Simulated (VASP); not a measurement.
# BiBrO (P4/nmm) in VASP: single point with PBEsol

Aim: the single point of BiBrO with PBEsol.

Everything below comes from runs of VASP 6.6.1. Logs are shortened: lines on timing, memory, paths and dates and some standing lists are left out, and cuts for length are marked.

## (1) The cell of the first run

The structure is tetragonal, space group P4/nmm (No. 129). The conventional cell has a = 3.906 Å, b = 3.906 Å, c = 8.281 Å, α = 90.00°, β = 90.00°, γ = 90.00°. Bi (site symmetry 4mm) has 4 O at 2.32 Å and 4 Br at 3.16 Å within 3.2 Å. Within 4.3 Å of Br (site symmetry 4mm) lie 6 Bi at 3.16 to 4.23 Å and 4 O at 3.41 Å and 8 Br at 3.85 to 3.91 Å. Within 3.1 Å of O (site symmetry -4m2) lie 4 Bi at 2.32 Å and 4 O at 2.76 Å.

## (2) Single point, PBEsol

Contents of INCAR:

```
SYSTEM = BiBrO
PREC = Accurate
ENCUT = 600
EDIFF = 1E-6
ISMEAR = 0
SIGMA = 0.02
LREAL = .False.
LASPH = .True.
NELM = 120
ALGO = Normal
ISIF = 2
LWAVE = .False.
LCHARG = .False.
GGA = PS
NBANDS = 37
GGA_COMPAT = .False.
```

Contents of KPOINTS:

```
Automatic mesh
0
Gamma
  4 4 2
  0 0 0
```

Contents of POSCAR:

```
BiBrO
1.0
    3.9059839307      0.0000000000      0.0000000000
    0.0000000000      3.9059839307      0.0000000000
    0.0000000000      0.0000000000      8.2811260268
Bi Br O
2 2 2
Direct
    0.0000000000      0.5000000000      0.1513858460
    0.5000000000      0.0000000000      0.8486141540
    0.0000000000      0.5000000000      0.6621624985
    0.5000000000      0.0000000000      0.3378375015
    0.0000000000      0.0000000000      0.0000000000
    0.5000000000      0.5000000000      0.0000000000
```

Potentials or basis: VASP PAW PBE potentials, release 64 (Bi_d, Br, O).

Command:

```console
> cat potpaw_PBE.64/Bi_d/POTCAR potpaw_PBE.64/Br/POTCAR potpaw_PBE.64/O/POTCAR > POTCAR
> mpirun -np 1 vasp_std > vasp.out
```

OUTCAR:

```text
SYSTEM = BiBrO
   PREC = Accurate
   ENCUT = 600
   EDIFF = 1E-6
   ISMEAR = 0
   LREAL = .False.
   LASPH = .True.
   NELM = 120
   ISIF = 2
   GGA = PS

 ion  position               nearest neighbor table
   1  0.000  0.500  0.151-   5 2.32   6 2.32   5 2.32   6 2.32   4 3.16   4 3.16   4 3.16   4 3.16
                             2 3.73   2 3.73   2 3.73   2 3.73
   2  0.500  0.000  0.849-   5 2.32   6 2.32   6 2.32   5 2.32   3 3.16   3 3.16   3 3.16   3 3.16
                             1 3.73   1 3.73   1 3.73   1 3.73
   3  0.000  0.500  0.662-   2 3.16   2 3.16   2 3.16   2 3.16
   4  0.500  0.000  0.338-   1 3.16   1 3.16   1 3.16   1 3.16
   5  0.000  0.000  0.000-   1 2.32   2 2.32   1 2.32   2 2.32
   6  0.500  0.500  0.000-   1 2.32   2 2.32   2 2.32   1 2.32

  LATTYP: Found a simple tetragonal cell.
 ALAT       =     3.9059839307
 C/A-ratio  =     2.1201126717

  Lattice vectors:

 A1 = (   3.9059839307,   0.0000000000,   0.0000000000)
 A2 = (   0.0000000000,   3.9059839307,   0.0000000000)
 A3 = (   0.0000000000,   0.0000000000,   8.2811260268)

Analysis of symmetry for initial positions (statically):
=====================================================================
 Subroutine PRICEL returns:
 Original cell was already a primitive cell.

 Routine SETGRP: Setting up the symmetry group for a
 simple tetragonal supercell.

 Subroutine GETGRP returns: Found 16 space group operations
 (whereof  8 operations were pure point group operations)
 out of a pool of 16 trial point group operations.

The static configuration has the point symmetry D_2d.
 The point group associated with its full space group is D_4h.

Analysis of symmetry for dynamics (positions and initial velocities):
=====================================================================
 Subroutine PRICEL returns:
 Original cell was already a primitive cell.

 Routine SETGRP: Setting up the symmetry group for a
 simple tetragonal supercell.

 Subroutine GETGRP returns: Found 16 space group operations
 (whereof  8 operations were pure point group operations)
 out of a pool of 16 trial point group operations.

The dynamic configuration has the point symmetry D_2d.
 The point group associated with its full space group is D_4h.

 Subroutine INISYM returns: Found 16 space group operations
 (whereof  8 operations are pure point group operations),
 and found     1 'primitive' translations

----------------------------------------------------------------------------------------

                                     Primitive cell

  volume of cell :     126.3427

  direct lattice vectors                    reciprocal lattice vectors
     3.905983931  0.000000000  0.000000000     0.256017438  0.000000000  0.000000000
     0.000000000  3.905983931  0.000000000     0.000000000  0.256017438  0.000000000
     0.000000000  0.000000000  8.281126027     0.000000000  0.000000000  0.120756525

  length of vectors
     3.905983931  3.905983931  8.281126027     0.256017438  0.256017438  0.120756525

  position of ions in fractional coordinates (direct lattice)
     0.000000000  0.500000000  0.151385846
     0.500000000  0.000000000  0.848614154
     0.000000000  0.500000000  0.662162499
     0.500000000  0.000000000  0.337837501
     0.000000000  0.000000000  0.000000000
     0.500000000  0.500000000  0.000000000

  ion indices of the primitive-cell ions
   primitive index   ion index
                 1           1
                 2           2
                 3           3
                 4           4
                 5           5
                 6           6

----------------------------------------------------------------------------------------

 KPOINTS: Automatic mesh

Automatic generation of k-mesh.
 Grid dimensions read from file:
 generate k-points for:    4    4    2

 Generating k-lattice:

  Cartesian coordinates                     Fractional coordinates (reciprocal lattice)
     0.064004360  0.000000000  0.000000000     0.250000000  0.000000000  0.000000000
     0.000000000  0.064004360  0.000000000     0.000000000  0.250000000  0.000000000
     0.000000000  0.000000000  0.060378262     0.000000000  0.000000000  0.500000000

  Length of vectors
     0.064004360  0.064004360  0.060378262

  Shift w.r.t. Gamma in fractional coordinates (k-lattice)
     0.000000000  0.000000000  0.000000000

 Subroutine IBZKPT returns following result:
 ===========================================

 Found     12 irreducible k-points:

 Following reciprocal coordinates:
            Coordinates               Weight
  0.000000  0.000000  0.000000      1.000000
  0.250000  0.000000  0.000000      4.000000
  0.500000  0.000000  0.000000      2.000000
  0.250000  0.250000  0.000000      4.000000
  0.500000  0.250000  0.000000      4.000000
  0.500000  0.500000  0.000000      1.000000
  0.000000  0.000000  0.500000      1.000000
  0.250000  0.000000  0.500000      4.000000
  0.500000  0.000000  0.500000      2.000000
  0.250000  0.250000  0.500000      4.000000
  0.500000  0.250000  0.500000      4.000000
  0.500000  0.500000  0.500000      1.000000
   k-points           NKPTS =     12   k-points in BZ     NKDIM =     12   number of bands    NBANDS=     37
   number of dos      NEDOS =    301   number of ions     NIONS =      6
   total plane-waves  NPLWV =  71680
   dimension x,y,z NGX =    32 NGY =   32 NGZ =   70
   dimension x,y,z NGXF=    64 NGYF=   64 NGZF=  140
   ions per type =               2   2   2
   NGX,Y,Z   is equivalent  to a cutoff of  13.62, 13.62, 14.05 a.u.
   NGXF,Y,Z  is equivalent  to a cutoff of  27.24, 27.24, 28.11 a.u.
 SYSTEM =  BiBrO
   PREC   = accura    normal or accurate (medium, high low for compatibility)
   ISTART =      0    job   : 0-new  1-cont  2-samecut
   ICHARG =      2    charge: 1-file 2-atom 10-const
   ISPIN  =      1    spin polarized calculation?
   LNONCOLLINEAR =      F non collinear calculations
   LSORBIT =      F    spin-orbit coupling
   LASPH  =      T    aspherical Exc in radial PAW
   ENCUT  =  600.0 eV  44.10 Ry    6.64 a.u.   7.80  7.80 16.54*2*pi/ulx,y,z
   NELM   =    120;   NELMIN=  2; NELMDL= -5     # of ELM steps
   EDIFF  = 0.1E-05   stopping-criterion for ELM
   LREAL  =      F    real-space projection
   EDIFFG = 0.1E-04   stopping-criterion for IOM
   NSW    =      0    number of steps for IOM
   IBRION =     -1    ionic relax: 0-MD 1-quasi-New 2-CG
   NFREE  =      0    steps in history (QN), initial steepest desc. (CG)
   ISIF   =      2    stress and relaxation
   ISYM   =      2    0-nonsym 1-usesym 2-fastsym
   POTIM  = 0.5000    time-step for ionic-motion
   TEBEG  =    0.0;   TEEND  =   0.0 temperature during run
   PSTRESS=    0.0 pullay stress
   NELECT =      56.0000    total number of electrons
   NUPDOWN=      -1.0000    fix difference up-down
   EMIN   =  10.00;   EMAX   =-10.00  energy-range for DOS
   EFERMI =   0.00;   METHOD = LEGACY
   ISMEAR =     0;   SIGMA  =   0.02  broadening in eV -4-tet -1-fermi 0-gaus
   EFERMI_NEDOS =   21; number of points for ismear=-14 and -15
   IALGO  =     38    algorithm
   IMIX   =      4    mixing-type and parameters
     AMIX     =   0.40;   BMIX     =  1.00
     AMIX_MAG =   1.60;   BMIX_MAG =  1.00
  volume/ion in A,a.u.               =      21.06       142.10
  Fermi-wavevector in a.u.,A,eV,Ry     =   1.248209  2.358774 21.198236  1.558026
  Thomas-Fermi vector in A             =   2.382306
   LORBIT       =      0    0 simple, 1 ext, 2 COOP (PROOUT), +10 PAW based schemes
   GGA     = PS    functional components
   LHFCALC =     F    Hartree Fock is set to
   AEXX    =    0.0000 exact exchange contribution
   IVDW    =     0    specifies the selected vdW correction
   LEPSILON=     F    determine dielectric tensor
   LRPA    =     F    only Hartree local field effects (RPA)
 non-spin polarized calculation
 Gauss-broadening in eV      SIGMA  =   0.02
  energy-cutoff  :      600.00
  volume of cell :      126.34
 maximum number of plane-waves:      4248
 NGX is ok and might be reduce to    32
   NGX = 15   NGY = 15   NGZ = 33

 number of electron      55.9999990 magnetization

 Free energy of the ion-electron system (eV)
  ---------------------------------------------------
  ext. energy  EPLUGINS =         0.00000000
  ---------------------------------------------------
  free energy    TOTEN  =       -29.79025487 eV

  energy without entropy =      -29.79025487  energy(sigma->0) =      -29.79025487

 E-fermi :   3.9611     XC(G=0): -10.1161

 val. band max:        3.7807078341   @ k =   0.5000   0.0000   0.5000
 cond. band min:       6.0209234622   @ k =   0.0000   0.0000   0.5000
 fundamental gap:      2.2402156280
 Fermi energy:         3.9610894974

 k-point     1 :       0.0000    0.0000    0.0000
  band No.  band energies     occupation
      1     -18.2158      2.00000
      2     -18.0227      2.00000
      3     -18.0227      2.00000
      4     -18.0154      2.00000
      5     -18.0077      2.00000
      6     -17.9819      2.00000
[... 29 lines left out ...]
     36      11.9633      0.00000
     37      12.0205      0.00000

 k-point     2 :       0.2500    0.0000    0.0000
  band No.  band energies     occupation
      1     -18.1992      2.00000
      2     -18.0379      2.00000
      3     -18.0196      2.00000
      4     -18.0173      2.00000
      5     -17.9899      2.00000
      6     -17.9894      2.00000
[... 29 lines left out ...]
     36      12.5775      0.00000
     37      13.0399      0.00000

 k-point     3 :       0.5000    0.0000    0.0000
  band No.  band energies     occupation
      1     -18.1492      2.00000
      2     -18.1492      2.00000
      3     -18.0045      2.00000
      4     -18.0045      2.00000
      5     -18.0044      2.00000
      6     -18.0044      2.00000
[... 29 lines left out ...]
     36      12.2696      0.00000
     37      12.9148      0.00000
[... 281 lines left out ...]
 k-point    11 :       0.5000    0.2500    0.5000
  band No.  band energies     occupation
      1     -18.1801      2.00000
      2     -18.1801      2.00000
      3     -17.9934      2.00000
      4     -17.9934      2.00000
      5     -17.9765      2.00000
      6     -17.9765      2.00000
[... 29 lines left out ...]
     36      13.1593      0.00000
     37      13.9432      0.00000

 k-point    12 :       0.5000    0.5000    0.5000
  band No.  band energies     occupation
      1     -18.2111      2.00000
      2     -18.2111      2.00000
      3     -17.9936      2.00000
      4     -17.9936      2.00000
      5     -17.9521      2.00000
      6     -17.9521      2.00000
[... 29 lines left out ...]
     36      13.6781      0.00000
     37      14.5680      0.00000

------------------------ aborting loop because EDIFF is reached ----------------------------------------

  FORCE on cell =-STRESS in cart. coord.  units (eV):
  Direction    XX          YY          ZZ          XY          YZ          ZX
  --------------------------------------------------------------------------------------
  -------------------------------------------------------------------------------------
  Total        0.0643082      0.0643082      0.0644069      0.0000000      0.0000000     -0.0000000
  in kB        0.8155045      0.8155045      0.8167572      0.0000000      0.0000000     -0.0000000
  external PRESSURE =       0.8159220 kB  Pullay stress =       0.0000000 kB

 VOLUME and BASIS-vectors are now :
 -----------------------------------------------------------------------------
  energy-cutoff  :      600.00
  volume of cell :      126.34
      direct lattice vectors                 reciprocal lattice vectors
     3.905983931  0.000000000  0.000000000     0.256017438  0.000000000  0.000000000
     0.000000000  3.905983931  0.000000000     0.000000000  0.256017438  0.000000000
     0.000000000  0.000000000  8.281126027     0.000000000  0.000000000  0.120756525

 POSITION                                       TOTAL-FORCE (eV/Angst)
 -----------------------------------------------------------------------------------
      0.00000      1.95299      1.25365        -0.000000      0.000000      0.064470
      1.95299      0.00000      7.02748         0.000000     -0.000000     -0.064470
      0.00000      1.95299      5.48345        -0.000000      0.000000      0.001291
      1.95299      0.00000      2.79767         0.000000     -0.000000     -0.001291
      0.00000      0.00000      0.00000        -0.000000     -0.000000      0.000000
      1.95299      1.95299      0.00000        -0.000000      0.000000      0.000000
 -----------------------------------------------------------------------------------
    total drift:                                0.000000     -0.000000     -0.000000

  FREE ENERGIE OF THE ION-ELECTRON SYSTEM (eV)
  ---------------------------------------------------
  free  energy   TOTEN  =       -29.7902548708 eV

  energy  without entropy=      -29.7902548708  energy(sigma->0) =      -29.79025487
```

Wall time 84 s (1 thread of Intel Xeon 8481C, shared host); peak memory 0.28 GiB.

What came out:

| Quantity | Value |
| --- | --- |
| Free energy | -29.7903 eV |
| Pressure | 0.1 GPa |
| Largest force | 0.064 eV/Å |
| Band gap on the k mesh | 2.24 eV (least direct gap 2.34 eV) |

Forces in eV/Å, atoms in the order of the input:
```
Bi   0.000  0.000  0.064
Bi   0.000  0.000 -0.064
Br   0.000  0.000  0.001
Br   0.000  0.000 -0.001
O    0.000  0.000  0.000
O    0.000  0.000  0.000
```

Levels at points of the mesh, in eV from the valence-band top:
```csv
k point,band 26,band 27,band 28,band 29,band 30,band 31
"(0.00, 0.00, 0.00)",-0.75,-0.75,-0.59,2.42,3.26,5.06
"(0.50, 0.00, 0.00)",-0.43,-0.02,-0.02,4.40,4.40,4.98
"(0.50, 0.50, 0.00)",-0.83,-0.69,-0.69,3.49,3.49,5.16
"(0.00, 0.00, 0.50)",-0.45,-0.45,-0.10,2.24,2.61,4.91
"(0.50, 0.00, 0.50)",-0.44,0.00,0.00,4.25,4.25,5.02
"(0.50, 0.50, 0.50)",-0.95,-0.83,-0.83,4.08,4.08,5.38
```

Caveat: the PAW data sets were made with another functional, which shifts forces and pressure a little; spin-orbit coupling is left out, which moves the levels of the heavy elements. A k mesh can miss the band edges.
